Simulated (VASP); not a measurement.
# TaCd (Pmma) in VASP: further runs, part 2 of 2

VASP 6.6.1. The steps go on from the part before.

## (3) Single point, PBE (Au replaced by Ta, lengths x 1.073, strained)

Contents of INCAR:

```
ALGO     = Normal         # electronic algorithm
EDIFF    = 1E-6           # SCF threshold, eV
ENCUT    = 520            # plane-wave cutoff, eV
GGA      = PE             # functional
ISIF     = 2              # what is computed and relaxed
ISMEAR   = 0              # smearing method
LASPH    = T              # aspherical terms in the spheres
LCHARG   = T              # write CHGCAR
LELF     = T              # ELF
LREAL    = F              # projectors in reciprocal space
LVHAR    = T            
LWAVE    = F              # write WAVECAR
NBANDS   = 31             # bands
NELM     = 100            # most SCF steps
PREC     = Accurate       # precision mode
SIGMA    = 0.1            # smearing width, eV
```

Contents of KPOINTS:

```
k-points
0
Gamma
  8 12 8
```

Contents of POSCAR:

```
TaCd
1.0
    4.9610904168      0.0000000000      0.0000000000
    0.0000000000      3.2841387710      0.0000000000
    0.0000000000      0.0000000000      5.0651124406
Cd Ta
2 2
Direct
    0.2500000000      0.0000000000      0.3120000000
    0.7500000000      0.0000000000      0.6880000000
    0.2500000000      0.5000000000      0.8120000000
    0.7500000000      0.5000000000      0.1880000000
```

Potentials or basis: VASP PAW PBE potentials, release 64 (Cd, Ta_pv).

Command:

```bash
cat potpaw_PBE.64/Cd/POTCAR potpaw_PBE.64/Ta_pv/POTCAR > POTCAR
mpirun -np 1 vasp_std > vasp.out
```

OUTCAR:

```text
EDIFF = 1E-6
   ENCUT = 520
   GGA = PE
   ISIF = 2
   ISMEAR = 0
   LASPH = T
   LREAL = F
   NELM = 100
   PREC = Accurate

 ion  position               nearest neighbor table
   1  0.250  0.000  0.312-   3 3.02   3 3.02   3 3.02   3 3.02   4 3.04   4 3.04   4 3.04   4 3.04
                             2 3.13   2 3.13
   2  0.750  0.000  0.688-   4 3.02   4 3.02   4 3.02   4 3.02   3 3.04   3 3.04   3 3.04   3 3.04
                             1 3.13   1 3.13
   3  0.250  0.500  0.812-   1 3.02   1 3.02   1 3.02   1 3.02   2 3.04   2 3.04   2 3.04   2 3.04
                             4 3.13   4 3.13
   4  0.750  0.500  0.188-   2 3.02   2 3.02   2 3.02   2 3.02   1 3.04   1 3.04   1 3.04   1 3.04
                             3 3.13   3 3.13

  LATTYP: Found a simple orthorhombic cell.
 ALAT       =     3.2841387710
 B/A-ratio  =     1.5106214331
 C/A-ratio  =     1.5422954978

  Lattice vectors:

 A1 = (   0.0000000000,  -3.2841387710,   0.0000000000)
 A2 = (   4.9610904168,   0.0000000000,   0.0000000000)
 A3 = (   0.0000000000,   0.0000000000,   5.0651124406)

Analysis of symmetry for initial positions (statically):
=====================================================================
 Subroutine PRICEL returns:
 Original cell was already a primitive cell.

 Routine SETGRP: Setting up the symmetry group for a
 simple orthorhombic supercell.

 Subroutine GETGRP returns: Found  8 space group operations
 (whereof  4 operations were pure point group operations)
 out of a pool of  8 trial point group operations.

The static configuration has the point symmetry C_2h.
 The point group associated with its full space group is D_2h.

Analysis of symmetry for dynamics (positions and initial velocities):
=====================================================================
 Subroutine PRICEL returns:
 Original cell was already a primitive cell.

 Routine SETGRP: Setting up the symmetry group for a
 simple orthorhombic supercell.

 Subroutine GETGRP returns: Found  8 space group operations
 (whereof  4 operations were pure point group operations)
 out of a pool of  8 trial point group operations.

The dynamic configuration has the point symmetry C_2h.
 The point group associated with its full space group is D_2h.

 Subroutine INISYM returns: Found  8 space group operations
 (whereof  4 operations are pure point group operations),
 and found     1 'primitive' translations

----------------------------------------------------------------------------------------

                                     Primitive cell

  volume of cell :      82.5254

  direct lattice vectors                    reciprocal lattice vectors
     4.961090417  0.000000000  0.000000000     0.201568590  0.000000000  0.000000000
     0.000000000  3.284138771  0.000000000     0.000000000  0.304493832  0.000000000
     0.000000000  0.000000000  5.065112441     0.000000000  0.000000000  0.197428983

  length of vectors
     4.961090417  3.284138771  5.065112441     0.201568590  0.304493832  0.197428983

  position of ions in fractional coordinates (direct lattice)
     0.250000000  0.000000000  0.312000000
     0.750000000  0.000000000  0.688000000
[... 32 lines left out ...]
 ===========================================

 Found    175 irreducible k-points:

 Following reciprocal coordinates:
            Coordinates               Weight
  0.000000  0.000000  0.000000      1.000000
  0.125000  0.000000  0.000000      2.000000
  0.250000  0.000000  0.000000      2.000000
  0.375000  0.000000  0.000000      2.000000
  0.500000  0.000000  0.000000      1.000000
  0.000000  0.083333  0.000000      2.000000
[... 16 lines left out ...]
  0.250000  0.333333  0.000000      4.000000
  0.375000  0.333333  0.000000      4.000000
 [... further k-points ...]
   k-points           NKPTS =    175   k-points in BZ     NKDIM =    175   number of bands    NBANDS=     31
   number of dos      NEDOS =    301   number of ions     NIONS =      4
   total plane-waves  NPLWV =  38400
   dimension x,y,z NGX =    40 NGY =   24 NGZ =   40
   dimension x,y,z NGXF=    80 NGYF=   48 NGZF=   80
   ions per type =               2   2
   NGX,Y,Z   is equivalent  to a cutoff of  13.40, 12.15, 13.13 a.u.
   NGXF,Y,Z  is equivalent  to a cutoff of  26.81, 24.30, 26.26 a.u.
 SYSTEM =  unknown system
   PREC   = accura    normal or accurate (medium, high low for compatibility)
   ISTART =      0    job   : 0-new  1-cont  2-samecut
   ICHARG =      2    charge: 1-file 2-atom 10-const
   ISPIN  =      1    spin polarized calculation?
   LNONCOLLINEAR =      F non collinear calculations
   LSORBIT =      F    spin-orbit coupling
   LASPH  =      T    aspherical Exc in radial PAW
   ENCUT  =  520.0 eV  38.22 Ry    6.18 a.u.   9.22  6.11  9.42*2*pi/ulx,y,z
   NELM   =    100;   NELMIN=  2; NELMDL= -5     # of ELM steps
   EDIFF  = 0.1E-05   stopping-criterion for ELM
   LREAL  =      F    real-space projection
   EDIFFG = 0.1E-04   stopping-criterion for IOM
   NSW    =      0    number of steps for IOM
   IBRION =     -1    ionic relax: 0-MD 1-quasi-New 2-CG
   NFREE  =      0    steps in history (QN), initial steepest desc. (CG)
   ISIF   =      2    stress and relaxation
   ISYM   =      2    0-nonsym 1-usesym 2-fastsym
   POTIM  = 0.5000    time-step for ionic-motion
   TEBEG  =    0.0;   TEEND  =   0.0 temperature during run
   PSTRESS=    0.0 pullay stress
   NELECT =      46.0000    total number of electrons
   NUPDOWN=      -1.0000    fix difference up-down
   EMIN   =  10.00;   EMAX   =-10.00  energy-range for DOS
   EFERMI =   0.00;   METHOD = LEGACY
   ISMEAR =     0;   SIGMA  =   0.10  broadening in eV -4-tet -1-fermi 0-gaus
   EFERMI_NEDOS =   21; number of points for ismear=-14 and -15
   IALGO  =     38    algorithm
   IMIX   =      4    mixing-type and parameters
     AMIX     =   0.40;   BMIX     =  1.00
     AMIX_MAG =   1.60;   BMIX_MAG =  1.00
  volume/ion in A,a.u.               =      20.63       139.23
  Fermi-wavevector in a.u.,A,eV,Ry     =   1.347302  2.546031 24.697594  1.815222
  Thomas-Fermi vector in A             =   2.475063
   LORBIT       =      0    0 simple, 1 ext, 2 COOP (PROOUT), +10 PAW based schemes
   GGA     = PE    functional components
   LHFCALC =     F    Hartree Fock is set to
   AEXX    =    0.0000 exact exchange contribution
   IVDW    =     0    specifies the selected vdW correction
   LEPSILON=     F    determine dielectric tensor
   LRPA    =     F    only Hartree local field effects (RPA)
 non-spin polarized calculation
 Gauss-broadening in eV      SIGMA  =   0.10
  energy-cutoff  :      520.00
  volume of cell :       82.53
 maximum number of plane-waves:      2260
 NGX is ok and might be reduce to    40
   NGX = 19   NGY = 13   NGZ = 19

 number of electron      46.0000000 magnetization

 Free energy of the ion-electron system (eV)
  ---------------------------------------------------
  ext. energy  EPLUGINS =         0.00000000
  ---------------------------------------------------
  free energy    TOTEN  =       -22.90149253 eV

  energy without entropy =      -22.88025681  energy(sigma->0) =      -22.89087467

 E-fermi :   3.8830     XC(G=0): -11.6472

 val. band max:        3.8778358782   @ k =   0.5000   0.0000   0.1250
 cond. band min:       3.8832404951   @ k =   0.3750   0.3333   0.3750
 fundamental gap:      0.0054046168
 Fermi energy:         3.8829707271

 k-point     1 :       0.0000    0.0000    0.0000
  band No.  band energies     occupation
      1     -30.9829      2.00000
      2     -30.9448      2.00000
      3     -30.8717      2.00000
      4     -30.7774      2.00000
      5     -30.7469      2.00000
      6     -30.7464      2.00000
[... 805 lines left out ...]
     30       8.3888      0.00000
     31       9.2004      0.00000

 [... further k-points ...]

------------------------ aborting loop because EDIFF is reached ----------------------------------------

  FORCE on cell =-STRESS in cart. coord.  units (eV):
  Direction    XX          YY          ZZ          XY          YZ          ZX
  --------------------------------------------------------------------------------------
  -------------------------------------------------------------------------------------
  Total       -4.4231863     -6.0827748     -2.7040217      0.0000000      0.0000000      0.0000000
  in kB      -85.8732859   -118.0931176    -52.4968224      0.0000000      0.0000000      0.0000000
  external PRESSURE =     -85.4877420 kB  Pullay stress =       0.0000000 kB

 VOLUME and BASIS-vectors are now :
 -----------------------------------------------------------------------------
  energy-cutoff  :      520.00
  volume of cell :       82.53
      direct lattice vectors                 reciprocal lattice vectors
     4.961090417  0.000000000  0.000000000     0.201568590  0.000000000  0.000000000
     0.000000000  3.284138771  0.000000000     0.000000000  0.304493832  0.000000000
     0.000000000  0.000000000  5.065112441     0.000000000  0.000000000  0.197428983

 POSITION                                       TOTAL-FORCE (eV/Angst)
 -----------------------------------------------------------------------------------
      1.24027      0.00000      1.58032        -0.000000      0.000000     -0.062938
      3.72082      0.00000      3.48480        -0.000000      0.000000      0.062938
      1.24027      1.64207      4.11287         0.000000     -0.000000      1.152461
      3.72082      1.64207      0.95224         0.000000      0.000000     -1.152461
 -----------------------------------------------------------------------------------
    total drift:                               -0.000000     -0.000000      0.000000

  FREE ENERGIE OF THE ION-ELECTRON SYSTEM (eV)
  ---------------------------------------------------
  free  energy   TOTEN  =       -22.9014925270 eV

  energy  without entropy=      -22.8802568075  energy(sigma->0) =      -22.89087467
```

Run time: 4.3 min. Hardware: 1 thread of Intel Xeon Platinum 8375C at 2.90GHz (Ice Lake), shared host; peak memory 0.48 GiB.

Results:

- Free energy: -22.9015 eV
- Pressure: -8.5 GPa
- Largest force: 1.152 eV/Å
- Band gap on the k mesh: zero (bands 23 and 24 overlap by 0.84 eV)

Forces in eV/Å, atoms in the order of the input:
```
Cd   0.000  0.000 -0.063
Cd   0.000  0.000  0.063
Ta   0.000  0.000  1.152
Ta   0.000  0.000 -1.152
```

Stress tensor (GPa, compression positive):
```
 -8.59   0.00   0.00
  0.00 -11.81   0.00
  0.00   0.00  -5.25
```

Caveat: the cell differs from its parent crystal (Au replaced by Ta, lengths x 1.073, strained); the cell stands under tension; spin-orbit coupling is left out, which moves the levels of the heavy elements; forces of over 1 eV/Å act on the atoms, so gaps and moduli don't describe the material at rest.
